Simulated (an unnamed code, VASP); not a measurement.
## One calculation of NaHg2, two programs

Contents of INCAR:

```
PREC = Accurate
ENCUT = 520
EDIFF = 1E-6
ISMEAR = -1
SIGMA = 0.1
LREAL = F
LASPH = T
NELM = 80
ALGO = Normal
ISIF = 2
LWAVE = F
LCHARG = T
GGA = CA
LELF = T
LVHAR = T
NBANDS = 22
```

KPOINTS

```
regular mesh
0
Gamma
  5 5 6
```

The input POSCAR:

```
NaHg2
1.0
    5.1254740922     -0.0201234277      0.0004206988
   -2.5801559813      4.3945098637      0.0583769719
    0.0002704493      0.0434521798      3.2567799434
Na Hg
1 2
Direct
    0.0033700000      0.9950500000      0.0701500000
    0.3371900000      0.6537800000      0.4530700000
    0.6251900000      0.3019400000      0.4845300000
```

Input for the unnamed code:

```yaml
crystal:
  lattice:
    - [5.125474092240476, -0.02012342768227838, 0.0004206988365633111]
    - [-2.5801559812817527, 4.394509863711724, 0.05837697189264231]
    - [0.0002704492520764143, 0.04345217983361056, 3.256779943421078]
  atoms:
    - { symbol: Na, position: [0.00337, 0.99505, 0.07015] }
    - { symbol: Hg, position: [0.33719, 0.65378, 0.45307] }
    - { symbol: Hg, position: [0.62519, 0.30194, 0.48453] }
basis:
  ecutwfc: 540.0
  xc_grid: 2
kpoints:
  mp_grid:
    grid: [5, 5, 6]
hamiltonian:
  xc: lda
scf:
  convergence:
    dr2_threshold: 1.0e-09
  occupations:
    method: fermi_dirac
    width: 0.1
output:
  forces: true
  stress: true
```

Alike in both runs: task single point; functional LDA; k mesh 5 × 5 × 6; occupations fermi-dirac, width 0.1 eV; no spin polarisation.

|  | VASP | unnamed code |
| --- | --- | --- |
| version | VASP 6.6.1 | unnamed code |
| potentials or method | VASP PAW LDA potentials, release 64 (Na_pv, Hg) | plane waves, PAW |
| plane-wave cutoff (eV) | 520 | 540 |
| valence electrons in the cell | 31 | 49 |

|  | VASP | unnamed code | unnamed code less VASP |
| --- | --- | --- | --- |
| pressure (GPa) | -2.5 | -2.7 | -0.23 |
| largest component of the traceless stress (GPa) | 1.03 | 0.91 | -0.118 |
| rms of the force components (eV/Å) | 0.249 | 0.235 | -0.0141 |

Atom by atom the forces differ by 0.015 eV/Å (rms over components). The two sets of potentials don't hold the same shells in valence. The unnamed code warned: «stress_scf_threshold_loose».

The runs have no spin-orbit coupling, so splittings on Hg are missing.
